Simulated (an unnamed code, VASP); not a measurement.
# Cross-check of HfS2 between VASP and the unnamed code, part 2 of 2

One calculation is typed for both programs; each brings its own data sets. How far apart do they land? Of the first pair: The structure shown is the start of the unnamed-code relaxation below; VASP solves that cell, so the two are compared at the walk's first step.

VASP 6.6.1 and the unnamed code.

So far. Step 3 (VASP: single point, PBEsol, start cell): The run ends at a pressure of 1.26 GPa, with forces up to 0.17 eV/Å.

## 6. VASP: zone-centre phonons, PBEsol, pair 2

Level of this step: PBEsol; plane waves and PAW (Hf_pv, S) (VASP).

The same cell, functional and mesh now go to VASP, with its own data sets.

Input file INCAR:

```
SYSTEM = HfS2
PREC = Accurate
ENCUT = 500
EDIFF = 1E-08
NELM = 120
ISMEAR = 0
SIGMA = 0.01
LREAL = .FALSE.
ALGO = Normal
GGA = PS
NBANDS = 17
LASPH = .TRUE.
LORBIT = 11
LWAVE = .FALSE.
LCHARG = .FALSE.
ISIF = 2
IBRION = 8
LEPSILON = .TRUE.
GGA_COMPAT = .FALSE.
EFERMI = MIDGAP
KPAR = 2
```

Input file POSCAR:

```
HfS2
1.0
    3.5880781494      0.0000000000      0.0000000000
   -1.7940390747      3.1073668281      0.0000000000
    0.0000000000      0.0000000000      5.8741680137
Hf S
1 2
Direct
    0.0000000000      0.0000000000      0.0000000000
    0.6666666667      0.3333333333      0.7534774936
    0.3333333333      0.6666666667      0.2465225064
```

Input file KPOINTS:

```
Automatic mesh
0
Gamma
9 9 4
0 0 0
```

Potentials, in the order of the species: Hf_pv and S (PBE family, release 64).

Started as:

```bash
> mpirun -np 2 vasp_std
```

Numbers of over 12 decimals in the logs are rounded to 6 here.

The program printed:

```text
[banner, memory and clock lines left out]
running    2 mpi-ranks, on    1 nodes
[...]
[... a notice as in an earlier step ...]

 LDA part: xc-table for (Slater+PW92), standard interpolation
 POSCAR, INCAR and KPOINTS ok, starting setup
[...]
entering main loop
       N       E                     dE             d eps       ncg     rms          rms(c)
DAV:   1     0.881653651838E+02    0.88165E+02   -0.10645E+04  1470   0.111E+03
DAV:   2    -0.205773223997E+02   -0.10874E+03   -0.10605E+03  1950   0.237E+02
DAV:   3    -0.256207439324E+02   -0.50434E+01   -0.50295E+01  1942   0.451E+01
DAV:   4    -0.256793068909E+02   -0.58563E-01   -0.58536E-01  1985   0.567E+00
[...]
DAV:  13    -0.240646090557E+02   -0.16808E-05   -0.62363E-06  2018   0.153E-02    0.490E-03
DAV:  14    -0.240646091556E+02   -0.99976E-07   -0.29046E-07  1871   0.319E-03    0.440E-03
DAV:  15    -0.240646091651E+02   -0.94337E-08   -0.84348E-08  1948   0.174E-03
   1 F= -.24064609E+02 E0= -.24064609E+02  d E =0.000000E+00
[...]
RMM:  15    -0.104580275297E+00    0.24453E-09    0.75138E-08 11249   0.147E-04    0.480E-07
 first order change of Fermi-energy  -0.37193E-04
 force on displaced ion       2 direction 1 :  -4.939  -0.000  -0.001
 Born effective charge ion    2 direction 1 :  -3.499   0.000   0.000
 Linear response progress:
  Degree of freedom:   4/  4
       N       E                     dE             d eps       ncg     rms          rms(c)
RMM:   1    -0.125357354159E+00   -0.12536E+00    0.28223E-02  3537   0.191E+00
RMM:   2    -0.124673718444E+00    0.68364E-03   -0.26917E-03  2396   0.323E-01    0.604E-01
RMM:   3    -0.124847049179E+00   -0.17333E-03   -0.64505E-04  2480   0.100E-01    0.324E-01
RMM:   4    -0.125101398348E+00   -0.25435E-03   -0.16983E-04  2604   0.483E-02    0.728E-02
[...]
RMM:  13    -0.125080910168E+00    0.17703E-07    0.81121E-08  3151   0.156E-04    0.364E-06
RMM:  14    -0.125080925592E+00   -0.15424E-07   -0.13930E-09  3100   0.155E-04    0.151E-06
RMM:  15    -0.125080919044E+00    0.65472E-08    0.48782E-08  2911   0.155E-04    0.321E-07
 first order change of Fermi-energy   0.16687E+00
 force on displaced ion       2 direction 3 :   0.000  -0.000 -10.343
 Born effective charge ion    2 direction 3 :   0.000   0.000  -0.964
 Born effective charges drift removed
 Linear response finished
```

Parts of OUTCAR (step 6):

```text
  Total       -0.0457201     -0.0457201      0.0204307      0.0000000      0.0000000     -0.0000000
  in kB       -1.1184515     -1.1184515      0.4997970      0.0000000      0.0000000     -0.0000000
  external PRESSURE =      -0.5790353 kB  Pullay stress =       0.0000000 kB

 POSITION                                       TOTAL-FORCE (eV/Angst)
 -----------------------------------------------------------------------------------
      0.00000      0.00000      0.00000         0.000000      0.000000      0.000000
      1.79404      1.03579      4.42605        -0.000000      0.000000      0.023522
     -0.00000      2.07158      1.44811         0.000000     -0.000000     -0.023522
 -----------------------------------------------------------------------------------
    total drift:                               -0.000000      0.000000     -0.000000

 MACROSCOPIC STATIC DIELECTRIC TENSOR (including local field effects in DFT)
 ------------------------------------------------------
          11.482515    -0.000000     0.000000
          -0.000000    11.482515    -0.000000
           0.000000     0.000000     5.587388
 ------------------------------------------------------

 MACROSCOPIC STATIC DIELECTRIC TENSOR IONIC CONTRIBUTION
 ------------------------------------------------------
          33.429731    -0.000000    -0.000000
          -0.000000    33.429731     0.000000
          -0.000000     0.000000     0.626153
 ------------------------------------------------------

[... 1 part as in an earlier step ...]

[... 1 further part left out ...]
```

## 7. Differences

What differs besides the data sets and the points named for the pairs above, as far as they apply: VASP's response is taken on the typed mesh, the unnamed code refines its own for the field response alone; the data sets hold 24 valence electrons in the unnamed code (on norm-conserving files, of PseudoDojo where its log says so) and 22 in VASP; the cutoff is 789.13 eV in the unnamed code and 500 eV in VASP. Total energies have different zeros and are not compared.

Both answers:

```tsv
quantity	unnamed code	VASP	difference
ε∞ xx	10.81	11.48	-5.83 %
ε∞ yy	10.81	11.48	-5.83 %
ε∞ zz	5.55	5.59	-0.63 %
Born charge of Hf1 (mean of the diagonal) (e)	5.13	5.27	-0.13
Born charge of S2 (mean of the diagonal) (e)	-2.57	-2.63	+0.07
optical mode 1 to 2 (cm⁻¹)	151.4	151.5	-0.06 %
optical mode 3 to 4 (cm⁻¹)	257.9	258.6	-0.26 %
optical mode 5 (cm⁻¹)	305.8	306.5	-0.22 %
optical mode 6 (cm⁻¹)	325.6	326.1	-0.16 %
```

Modes are paired by rising frequency, not by their patterns, so a pair may set unlike modes beside each other; they are those without the splitting of longitudinal modes.

## 8. VASP: zone-centre phonons, PBEsol, pair 3

Second derivatives magnify differences that forces hide, and they need a tight electronic threshold. The cell compared in this pair holds 66.49 Å³, against 65.49 Å³ for the pair before.

INCAR is that of step 6.

Input file POSCAR:

```
HfS2
1.0
    3.5929912812      0.0000000000      0.0000000000
   -1.7964956406      3.1116217251      0.0000000000
    0.0000000000      0.0000000000      5.9473239348
Hf S
1 2
Direct
    0.0000000000      0.0000000000      0.0000000000
    0.6666666667      0.3333333333      0.7567354245
    0.3333333333      0.6666666667      0.2432645755
```

KPOINTS is that of step 6.

Started as:

```bash
> mpirun -np 2 vasp_std
```

The program printed:

```text
[... set-up lines as in an earlier step ...]
 entering main loop
       N       E                     dE             d eps       ncg     rms          rms(c)
DAV:   1     0.891610843497E+02    0.89161E+02   -0.10780E+04  1478   0.111E+03
DAV:   2    -0.204424492314E+02   -0.10960E+03   -0.10637E+03  1908   0.239E+02
DAV:   3    -0.256315037950E+02   -0.51891E+01   -0.51751E+01  1996   0.459E+01
DAV:   4    -0.256916045306E+02   -0.60101E-01   -0.60072E-01  2058   0.575E+00
[...]
DAV:  15    -0.240650987224E+02   -0.25338E-07   -0.10184E-07  1947   0.187E-03    0.166E-03
DAV:  16    -0.240650987426E+02   -0.20259E-07   -0.15607E-08  1487   0.725E-04    0.969E-04
DAV:  17    -0.240650987375E+02    0.51884E-08   -0.84916E-10   946   0.199E-04
   1 F= -.24065099E+02 E0= -.24065099E+02  d E =0.000000E+00
 Linear response reoptimize wavefunctions to high precision
DAV:   1    -0.240650987340E+02    0.34806E-08   -0.37805E-10  1463   0.113E-04
DAV:   2    -0.240650987340E+02   -0.28422E-10   -0.35144E-11   858   0.399E-05
 Linear response G [H, r] |phi>, progress :
  Direction:   1
[...]
RMM:  20    -0.104633679227E+00    0.10637E-09    0.14965E-07 10091   0.108E-04    0.310E-08
 first order change of Fermi-energy  -0.17247E-01
 force on displaced ion       2 direction 1 :  -4.905  -0.001  -0.001
 Born effective charge ion    2 direction 1 :  -3.497   0.000   0.000
 Linear response progress:
  Degree of freedom:   4/  4
       N       E                     dE             d eps       ncg     rms          rms(c)
RMM:   1    -0.125686714582E+00   -0.12569E+00    0.26944E-02  3537   0.190E+00
RMM:   2    -0.124934182060E+00    0.75253E-03   -0.27203E-03  2399   0.324E-01    0.601E-01
RMM:   3    -0.125098984231E+00   -0.16480E-03   -0.63704E-04  2481   0.100E-01    0.322E-01
RMM:   4    -0.125350395608E+00   -0.25141E-03   -0.17124E-04  2604   0.485E-02    0.720E-02
[...]
RMM:  16    -0.125327666183E+00    0.42410E-09   -0.25126E-07  2369   0.118E-04    0.211E-07
RMM:  17    -0.125327666427E+00   -0.24412E-09   -0.24514E-07  2367   0.118E-04    0.128E-07
RMM:  18    -0.125327666383E+00    0.43577E-10   -0.23757E-07  2370   0.118E-04    0.422E-08
 first order change of Fermi-energy   0.12796E+00
 force on displaced ion       2 direction 3 :  -0.000   0.000 -10.257
 Born effective charge ion    2 direction 3 :   0.000  -0.000  -0.931
 Born effective charges drift removed
 Linear response finished
```

OUTCAR, selected parts (step 8):

```text
  Total       -0.1539099     -0.1539099     -0.0882400      0.0000000      0.0000000      0.0000000
  in kB       -3.7086210     -3.7086210     -2.1262371      0.0000000      0.0000000      0.0000000
  external PRESSURE =      -3.1811597 kB  Pullay stress =       0.0000000 kB

 POSITION                                       TOTAL-FORCE (eV/Angst)
 -----------------------------------------------------------------------------------
      0.00000      0.00000      0.00000         0.000000      0.000000      0.000000
      1.79650      1.03721      4.50055        -0.000000      0.000000      0.023524
     -0.00000      2.07441      1.44677         0.000000     -0.000000     -0.023524
 -----------------------------------------------------------------------------------
    total drift:                               -0.000000      0.000000      0.000000

 MACROSCOPIC STATIC DIELECTRIC TENSOR (including local field effects in DFT)
 ------------------------------------------------------
          11.266058     0.000000     0.000000
           0.000000    11.266058     0.000000
          -0.000000     0.000000     5.293399
 ------------------------------------------------------

 MACROSCOPIC STATIC DIELECTRIC TENSOR IONIC CONTRIBUTION
 ------------------------------------------------------
          33.335720    -0.000000     0.000000
          -0.000000    33.335720     0.000000
           0.000000     0.000000     0.577403
 ------------------------------------------------------

[... 1 part as in an earlier step ...]

[... 1 further part left out ...]
```

## 9. The unnamed code: zone-centre phonons, PBEsol, pair 3

The same cell, functional and mesh now go to the unnamed code, which takes its cutoff from its data sets.

The cell is taken from a series of runs on this material, whose earlier steps may have relaxed, scaled, displaced or heated it; both programs get it as it stands.

Input file input.yaml:

```yaml
crystal:
  lattice:
    - [3.5929912812, 0.0, 0.0]
    - [-1.7964956406, 3.1116217251, 0.0]
    - [0.0, 0.0, 5.9473239348]
  atoms:
    - { symbol: Hf, position: [0.0, 0.0, 0.0] }
    - { symbol: S, position: [0.6666666667, 0.3333333333, 0.7567354245] }
    - { symbol: S, position: [0.3333333333, 0.6666666667, 0.2432645755] }
kpoints:
  mp_grid: { grid: [9, 9, 4] }
hamiltonian:
  xc: pbesol
  pseudopotentials: { kind: nc, accuracy: standard }
scf:
  occupations: { method: fixed }
output:
  eigenvalues: true
phonons:
  method: dfpt
  dielectric: true
  rigid_motions: translations
```

Started as:

```bash
> dft run input.yaml --threads 8 --pin off --max-ram 14336MiB --backend cpu --events-out ev --progress --plain --runs-dir out
```

The program printed:

```text
[...]
Crystal: 3 atoms, lattice volume = 66.491 Å³
Basis set: ecut = 789.130201 eV, 3369 PW (Γ), exchange–correlation on 72×72×120 points (8 copies of the dense FFT grid, shifted against one another)
Bands: 16, of which v1, the nominal top of the filled ones, is band 12 counted from 1 (11 counted from 0)
Symmetry: 12 space group operations
k-points: 95 of 324 (irreducible under 2 space group operations, time reversal used)
[...]
optical modes at Γ + LO–TO along q̂ = [1.0000, 0.0000, 0.0000]:
      ω (cm⁻¹)  modes    IR ((D/Å)²/amu)
[...]
optical modes at Γ + LO–TO along q̂ = [0.0000, 1.0000, 0.0000]:
      ω (cm⁻¹)  modes    IR ((D/Å)²/amu)
[...]
optical modes at Γ + LO–TO along q̂ = [0.0000, 0.0000, 1.0000]:
      ω (cm⁻¹)  modes    IR ((D/Å)²/amu)
        150.47      2            44.5610
        257.27      2             0.0000
        321.50      1             1.6677
        323.68      1             0.0000
[key lines of the parts left out:]
SCF converged after 10 iterations
Free energy (F): -2138.578646 eV
Fermi energy:    7.242136 eV
```

Run time: 42 s. Hardware: 8 threads of Arm Neoverse V2, shared host; peak memory 1.5 GiB.

## 10. Differences

What differs besides the data sets and the points named for the pairs above, as far as they apply: the data sets hold 24 valence electrons in the unnamed code (on norm-conserving files, of PseudoDojo where its log says so) and 22 in VASP. Total energies have different zeros and are not compared.

The two programs side by side:

```tsv
quantity	unnamed code	VASP	difference
ε∞ xx	10.62	11.27	-5.74 %
ε∞ yy	10.62	11.27	-5.74 %
ε∞ zz	5.26	5.29	-0.58 %
Born charge of Hf1 (mean of the diagonal) (e)	5.12	5.25	-0.13
Born charge of S2 (mean of the diagonal) (e)	-2.56	-2.62	+0.06
optical mode 1 to 2 (cm⁻¹)	150.5	150.5	-0.04 %
optical mode 3 to 4 (cm⁻¹)	257.3	257.9	-0.25 %
optical mode 5 (cm⁻¹)	305.3	306.0	-0.22 %
optical mode 6 (cm⁻¹)	323.7	324.2	-0.16 %
```

Modes are paired by rising frequency, not by their patterns, so a pair may set unlike modes beside each other; they are those without the splitting of longitudinal modes.

## 11. Summary of results

```
r.m.s. force difference (single point, PBEsol, start cell)                                                                   : 10.0 meV/Å
r.m.s. difference of the optical zone-centre modes, each program's sorted by frequency (zone-centre phonons, PBEsol, pair 2) : 0.53 cm⁻¹
difference in ε∞ xx (zone-centre phonons, PBEsol, pair 2)                                                                    : -5.8 %
r.m.s. difference of the optical zone-centre modes, each program's sorted by frequency (zone-centre phonons, PBEsol, pair 3) : 0.51 cm⁻¹
difference in ε∞ xx (zone-centre phonons, PBEsol, pair 3)                                                                    : -5.7 %
```

The r.m.s. force difference is 10.0 meV/Å (single point, PBEsol, start cell), within the 12 meV/Å picked in this series as the mark of a large difference. The data sets hold unlike numbers of valence electrons (24 in the unnamed code and 22 in VASP), so part of the differences may come from the potentials. Among the rows given in per cent, the largest difference of the zone-centre phonons, PBEsol, pair 2 pair is in ε∞ xx, -5.8 %. Among the rows given in per cent, the largest difference of the zone-centre phonons, PBEsol, pair 3 pair is in ε∞ xx, -5.7 %. 4 further pairs of this series are not shown here. How closely two codes agree says nothing of how well the functional describes the real material.

[Lines on the potential files, build, host, timing and source positions are cut from VASP's logs without a mark.]

[Logs are printed without paths, hosts, clocks, repeated set-up lines and the standing remarks that a program may print on its own settings, such as how far it seeks lower states.]

[Hosts, paths, dates, database ids (printed as entryN), source tags and the programs' standing remarks are cut or masked in the printed files.]

[VASP runs that did not converge can be left out without a line of their own.]
